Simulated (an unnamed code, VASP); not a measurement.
**VN in two plane-wave programs**

One calculation is typed for both programs; each brings its own data sets and cutoff. How far apart do they land? The cell is taken from a series of VASP runs on this material, whose earlier steps may have relaxed, scaled or displaced it; both programs get it as it stands.

Main program and level: unnamed code; plane waves, with VASP 6.6.1 beside it; electric field gradients at LDA, DFT+U.

### 1. The structure

Symmetry: P-6m2, No. 187, hexagonal system. The conventional cell has a = 2.718 Å, b = 2.718 Å, c = 2.624 Å, α = 90.00°, β = 90.00°, γ = 120.00°. Nearest to V lie 6 N at 2.05 Å. N has 6 V at 2.05 Å nearest. Farther neighbours and most contacts between anions are not listed.

### 2. VASP: electric field gradients, LDA, DFT+U

Field gradients test the density near the nuclei, where the PAW reconstruction matters most.

Lines of VASP's logs that name or quote its potential files are left out.

The input, INCAR:

```
SYSTEM = VN
PREC = Accurate
ENCUT = 520
EDIFF = 1E-07
NELM = 100
ISMEAR = 0
SIGMA = 0.05
LREAL = .FALSE.
ALGO = Normal
GGA = CA
NBANDS = 16
ISPIN = 2
MAGMOM = 0 -0
LDAU = .TRUE.
LDAUTYPE = 2
LDAUL = 2 -1
LDAUU = 3 0
LDAUJ = 0 0
LDAUPRINT = 1
LASPH = .TRUE.
LMAXMIX = 4
LORBIT = 11
LWAVE = .FALSE.
LCHARG = .FALSE.
KPAR = 4
LEFG = .TRUE.
```

The input, POSCAR:

```
VN
1.0
    2.7175463694      0.0000000000      0.0000000000
   -1.3587731848      2.3534641919      0.0000000000
    0.0000000000      0.0000000000      2.6241620836
V N
1 1
Direct
    0.6666666700      0.3333333300      0.0000000000
    0.3333333300      0.6666666700      0.5000000000
```

The input, KPOINTS:

```
Automatic mesh
0
Gamma
9 9 8
0 0 0
```

PAW data sets: V_sv and N (LDA family, release 64).

Started as:

```bash
> mpirun -np 4 vasp_std
```

Numbers of over 12 decimals in the logs are rounded to 6 here.

Output:

```text
[banner, memory and clock lines left out]
running    4 mpi-ranks, on    1 nodes
 distrk:  each k-point on    1 cores,    4 groups
 distr:  one band on    1 cores,    1 groups

 POSCAR found type information on POSCAR V N
 POSCAR found :  2 types and       2 ions
 LDA part: xc-table for (Slater(with rela. corr.)+CA(PZ))
 , standard interpolation
 POSCAR, INCAR and KPOINTS ok, starting setup
 FFT: planning ... GRIDC
 FFT: planning ... GRID_SOFT
 FFT: planning ... GRID
 WAVECAR not read
 entering main loop
       N       E                     dE             d eps       ncg     rms          rms(c)
DAV:   1     0.161157259763E+03    0.16116E+03   -0.11204E+04  3840   0.132E+03
DAV:   2    -0.194234744457E+02   -0.18058E+03   -0.17426E+03  4144   0.387E+02
DAV:   3    -0.241386418300E+02   -0.47152E+01   -0.47003E+01  4440   0.702E+01
DAV:   4    -0.241612362275E+02   -0.22594E-01   -0.22593E-01  4704   0.531E+00
DAV:   5    -0.241614288805E+02   -0.19265E-03   -0.19265E-03  4408   0.455E-01    0.320E+01
DAV:   6    -0.196498547483E+02    0.45116E+01   -0.19126E+01  5232   0.606E+01    0.857E+00
DAV:   7    -0.188097496483E+02    0.84011E+00   -0.46179E+00  4656   0.282E+01    0.930E+00
DAV:   8    -0.187143168964E+02    0.95433E-01   -0.74945E-01  4048   0.118E+01    0.216E+00
DAV:   9    -0.186738890022E+02    0.40428E-01   -0.88016E-02  4448   0.438E+00    0.354E-01
DAV:  10    -0.186735280715E+02    0.36093E-03   -0.54719E-03  4224   0.806E-01    0.338E-01
DAV:  11    -0.186731259189E+02    0.40215E-03   -0.83828E-04  4144   0.383E-01    0.799E-02
DAV:  12    -0.186731366301E+02   -0.10711E-04   -0.28197E-05  4272   0.525E-02    0.131E-02
DAV:  13    -0.186731360687E+02    0.56141E-06   -0.14985E-06  5272   0.164E-02    0.251E-03
DAV:  14    -0.186731360888E+02   -0.20102E-07   -0.17644E-07  3648   0.415E-03
ion   1
     0.0000000    -0.0000000    -0.0000000    -2.2500000     0.0000000    -0.0000000
     0.0000431    -0.0000000    -0.0000000    -2.2499999     0.0000000    -0.0000000
     0.0000593    -0.0000000    -0.0000000    -2.2499999     0.0000000    -0.0000000
     0.0000817    -0.0000000    -0.0000000    -2.2499999     0.0000000    -0.0000000
     0.0001125    -0.0000000    -0.0000000    -2.2499998     0.0000000    -0.0000000

     0.0000000    -0.0000004    -0.0000000     8.0136257     0.0000000    -0.0000001
     0.0000431    -0.0000004    -0.0000000     8.0133491     0.0000000    -0.0000001
     0.0000593    -0.0000004    -0.0000000     8.0131823     0.0000000    -0.0000001
     0.0000817    -0.0000004    -0.0000000     8.0129052     0.0000000    -0.0000001
     0.0001125    -0.0000004    -0.0000000     8.0124474     0.0000000    -0.0000001

ion   2
     0.0000000    -0.0000000    -0.0000000     1.5321054    -0.0000000    -0.0000000
     0.0000281    -0.0000000    -0.0000000     1.5321054    -0.0000000    -0.0000000
     0.0000381    -0.0000000    -0.0000000     1.5321053    -0.0000000    -0.0000000
     0.0000517    -0.0000000    -0.0000000     1.5321053    -0.0000000    -0.0000000
     0.0000701    -0.0000000    -0.0000000     1.5321053    -0.0000000    -0.0000000

     0.0000000    -0.0000000    -0.0000000     2.7190599     0.0000000    -0.0000000
     0.0000281    -0.0000000    -0.0000000     2.7190596     0.0000000    -0.0000000
     0.0000381    -0.0000000    -0.0000000     2.7190594     0.0000000    -0.0000000
     0.0000517    -0.0000000    -0.0000000     2.7190591     0.0000000    -0.0000000
     0.0000701    -0.0000000    -0.0000000     2.7190585     0.0000000    -0.0000000

   1 F= -.18673136E+02 E0= -.18673043E+02  d E =-.185785E-03  mag=    -0.0000
```

From OUTCAR (step 2):

```text
ion  position               nearest neighbor table
   1  0.667  0.333  0.000-   2 2.05   2 2.05   2 2.05   2 2.05   2 2.05   2 2.05
   2  0.333  0.667  0.500-   1 2.05   1 2.05   1 2.05   1 2.05   1 2.05   1 2.05

  LATTYP: Found a hexagonal cell.
 ALAT       =     2.7175463694
 C/A-ratio  =     0.9656365437

 Subroutine GETGRP returns: Found 12 space group operations
 (whereof 12 operations were pure point group operations)

The static configuration has the point symmetry D_3h.

 Found     60 irreducible k-points:

   k-points           NKPTS =     60   k-points in BZ     NKDIM =     60   number of bands    NBANDS=     16

   dimension x,y,z NGX =    20 NGY =   20 NGZ =   20
   dimension x,y,z NGXF=    40 NGYF=   40 NGZF=   40

   ENCUT  =  520.0 eV  38.22 Ry    6.18 a.u.   5.05  5.05  4.88*2*pi/ulx,y,z

   NELECT =      18.0000    total number of electrons

 k-points in reciprocal lattice and weights: Automatic mesh
   0.00000000  0.00000000  0.00000000       0.002
   0.11111111 -0.00000000  0.00000000       0.009
   0.22222222  0.00000000  0.00000000       0.009
   0.33333333  0.00000000  0.00000000       0.009
   0.44444444  0.00000000  0.00000000       0.009
   0.11111111  0.11111111  0.00000000       0.009
   0.22222222  0.11111111  0.00000000       0.019
   0.33333333  0.11111111  0.00000000       0.019
   0.44444444  0.11111111  0.00000000       0.009
[...]
0.33333333  0.22222222  0.50000000       0.019
   0.33333333  0.33333333  0.50000000       0.003

atom =   1  type =  1  l = 2

 onsite density matrix

spin component  1

  0.3422 -0.0000  0.0000 -0.0000 -0.0000
 -0.0000  0.2624  0.0000 -0.0000  0.0000
  0.0000  0.0000  0.3897 -0.0000  0.0000
 -0.0000 -0.0000 -0.0000  0.2624  0.0000
 -0.0000  0.0000  0.0000  0.0000  0.3422

spin component  2

 occupancies and eigenvectors

  o =  0.2624  v =  0.0000  0.0000  0.0000  0.0000  0.0000  0.0000  0.5698  0.0000  0.8218 -0.0000      0.0000  0.0000  0.0000  0.0000  0.0000  0.0000  0.0000  0.0000  0.0000  0.0000
  o =  0.2624  v =  0.0000  0.0000  0.0000  0.0000  0.0000 -0.0000 -0.8218 -0.0000  0.5698 -0.0000      0.0000  0.0000  0.0000  0.0000  0.0000  0.0000  0.0000  0.0000  0.0000  0.0000
  o =  0.2624  v =  0.0000  0.5698  0.0000  0.8218  0.0000  0.0000  0.0000  0.0000  0.0000  0.0000      0.0000  0.0000  0.0000  0.0000  0.0000  0.0000  0.0000  0.0000  0.0000  0.0000
  o =  0.2624  v = -0.0000 -0.8218 -0.0000  0.5698  0.0000  0.0000  0.0000  0.0000  0.0000  0.0000      0.0000  0.0000  0.0000  0.0000  0.0000  0.0000  0.0000  0.0000  0.0000  0.0000
  o =  0.3422  v =  0.0000  0.0000  0.0000  0.0000  0.0000  0.0052 -0.0000 -0.0000  0.0000  1.0000      0.0000  0.0000  0.0000  0.0000  0.0000  0.0000  0.0000  0.0000  0.0000  0.0000
  o =  0.3422  v =  0.0000  0.0000  0.0000  0.0000  0.0000  1.0000 -0.0000 -0.0000 -0.0000 -0.0052      0.0000  0.0000  0.0000  0.0000  0.0000  0.0000  0.0000  0.0000  0.0000  0.0000
  o =  0.3422  v =  0.0069  0.0000 -0.0000 -0.0000  1.0000  0.0000  0.0000  0.0000  0.0000  0.0000      0.0000  0.0000  0.0000  0.0000  0.0000  0.0000  0.0000  0.0000  0.0000  0.0000
  o =  0.3422  v =  1.0000 -0.0000 -0.0000 -0.0000 -0.0069  0.0000  0.0000  0.0000  0.0000  0.0000      0.0000  0.0000  0.0000  0.0000  0.0000  0.0000  0.0000  0.0000  0.0000  0.0000
  o =  0.3897  v =  0.0000  0.0000  0.0000  0.0000  0.0000 -0.0000  0.0000 -1.0000  0.0000 -0.0000      0.0000  0.0000  0.0000  0.0000  0.0000  0.0000  0.0000  0.0000  0.0000  0.0000
  o =  0.3897  v = -0.0000  0.0000 -1.0000  0.0000 -0.0000  0.0000  0.0000  0.0000  0.0000  0.0000      0.0000  0.0000  0.0000  0.0000  0.0000  0.0000  0.0000  0.0000  0.0000  0.0000

 average (electrostatic) potential at core
       1 -69.9990       2 -57.3129

 E-fermi :  11.5466

 spin component 1
 k-point     1 :       0.0000    0.0000    0.0000
  band No.  band energies     occupation
    ...
      5      -5.7564      1.00000
      6       7.9174      1.00000
      7       7.9174      1.00000
      8       8.4891      1.00000
      9       9.8389      1.00000
     10      13.5939      0.00000
     11      13.5939      0.00000
     12      15.0050      0.00000
     13      15.0050      0.00000
     14      17.9224      0.00000
    ...

 k-point     2 :       0.1111   -0.0000    0.0000
  band No.  band energies     occupation
    ...
      5      -5.5089      1.00000
      6       7.2623      1.00000
      7       8.0711      1.00000
      8       8.7502      1.00000
      9       9.4438      1.00000
     10      13.5415      0.00000
     11      14.0649      0.00000
     12      14.6453      0.00000
     13      14.8611      0.00000
     14      18.6452      0.00000
    ...

 k-point     3 :       0.2222    0.0000    0.0000
  band No.  band energies     occupation
    ...
      5      -4.8401      1.00000
      6       5.9776      1.00000
      7       8.4622      1.00000
      8       8.7032      1.00000
      9       9.1281      1.00000
     10      13.4111      0.00000
     11      14.0043      0.00000
     12      14.5483      0.00000
     13      14.9707      0.00000
     14      20.0420      0.00000
    ...

 k-point     4 :       0.3333    0.0000    0.0000
  band No.  band energies     occupation
    ...
      5      -3.9736      1.00000
      6       4.6917      1.00000
      7       8.0766      1.00000
      8       8.9040      1.00000
      9       9.2077      1.00000
     10      13.2667      0.00000
     11      13.8373      0.00000
     12      14.2813      0.00000
     13      15.7266      0.00000
     14      21.0022      0.00000
    ...

 k-point     5 :       0.4444    0.0000    0.0000
  band No.  band energies     occupation
    ...
      5      -3.3069      1.00000
      6       3.8481      1.00000
      7       7.7355      1.00000
      8       9.0117      1.00000
      9       9.1845      1.00000
     10      13.1746      0.00000
     11      14.1425      0.00000
     12      14.1628      0.00000
     13      16.1112      0.00000
     14      21.3139      0.00000
    ...

 k-point     6 :       0.1111    0.1111    0.0000
  band No.  band energies     occupation
    ...
      5      -5.0500      1.00000
      6       6.3837      1.00000
      7       8.2556      1.00000
      8       8.9073      1.00000
      9       9.0840      1.00000
     10      13.4061      0.00000
     11      14.1146      0.00000
     12      14.6557      0.00000
     13      14.7669      0.00000
     14      19.7170      0.00000
    ...

  Total       -0.0083260     -0.0083260     -0.0032487      0.0000000      0.0000000      0.0000000
  in kB       -0.7948218     -0.7948218     -0.3101276      0.0000000      0.0000000      0.0000000
  external PRESSURE =      -0.6332571 kB  Pullay stress =       0.0000000 kB

  energy-cutoff  :      520.00
  volume of cell :       16.78
      direct lattice vectors                 reciprocal lattice vectors
     2.717546369  0.000000000  0.000000000     0.367979002  0.212452776  0.000000000
    -1.358773185  2.353464192  0.000000000     0.000000000  0.424905551  0.000000000
     0.000000000  0.000000000  2.624162084     0.000000000  0.000000000  0.381074022

 POSITION                                       TOTAL-FORCE (eV/Angst)
 -----------------------------------------------------------------------------------
      1.35877      0.78449      0.00000        -0.000000     -0.000000      0.000000
     -0.00000      1.56898      1.31208         0.000000      0.000000      0.000000
 -----------------------------------------------------------------------------------
    total drift:                               -0.000015      0.000009     -0.000000

  FREE ENERGIE OF THE ION-ELECTRON SYSTEM (eV)
  ---------------------------------------------------
  free  energy   TOTEN  =       -18.6731360888 eV

  energy  without entropy=      -18.6729503039  energy(sigma->0) =      -18.67304320

 Electric field gradients after diagonalization (V/A^2)
 (convention: |V_zz| > |V_xx| > |V_yy|)
----------------------------------------------------------------------
 ion       V_xx      V_yy      V_zz     asymmetry (V_yy - V_xx)/ V_zz
----------------------------------------------------------------------
   1       4.458     4.456    -8.913       0.000
   2       1.082     1.080    -2.161       0.001
----------------------------------------------------------------------

 total charge
# of ion       s       p       d       tot
------------------------------------------
    1        2.286   6.350   3.158  11.794
    2        1.236   2.499   0.000   3.735
--------------------------------------------------
tot          3.522   8.849   3.158  15.529

 magnetization (x)
# of ion       s       p       d       tot
------------------------------------------
    1        0.000   0.000   0.000   0.000
    2       -0.000  -0.000   0.000  -0.000
--------------------------------------------------
tot         -0.000  -0.000   0.000  -0.000

[... 2 further parts left out ...]
```

This run allows spin, but its moments start at zero, where symmetry between the spins tends to hold them, although V can carry a moment.

(Continued in part 2 of 2.)

[Lines on the potential files, build, host, timing and source positions are cut from VASP's logs without a mark.]

[Logs are printed without paths, hosts, clocks, repeated set-up lines and the standing remarks that a program may print on its own settings, such as how far it seeks lower states.]

[Hosts, paths, dates, database ids (printed as entryN), source tags and the programs' standing remarks are cut or masked in the printed files.]
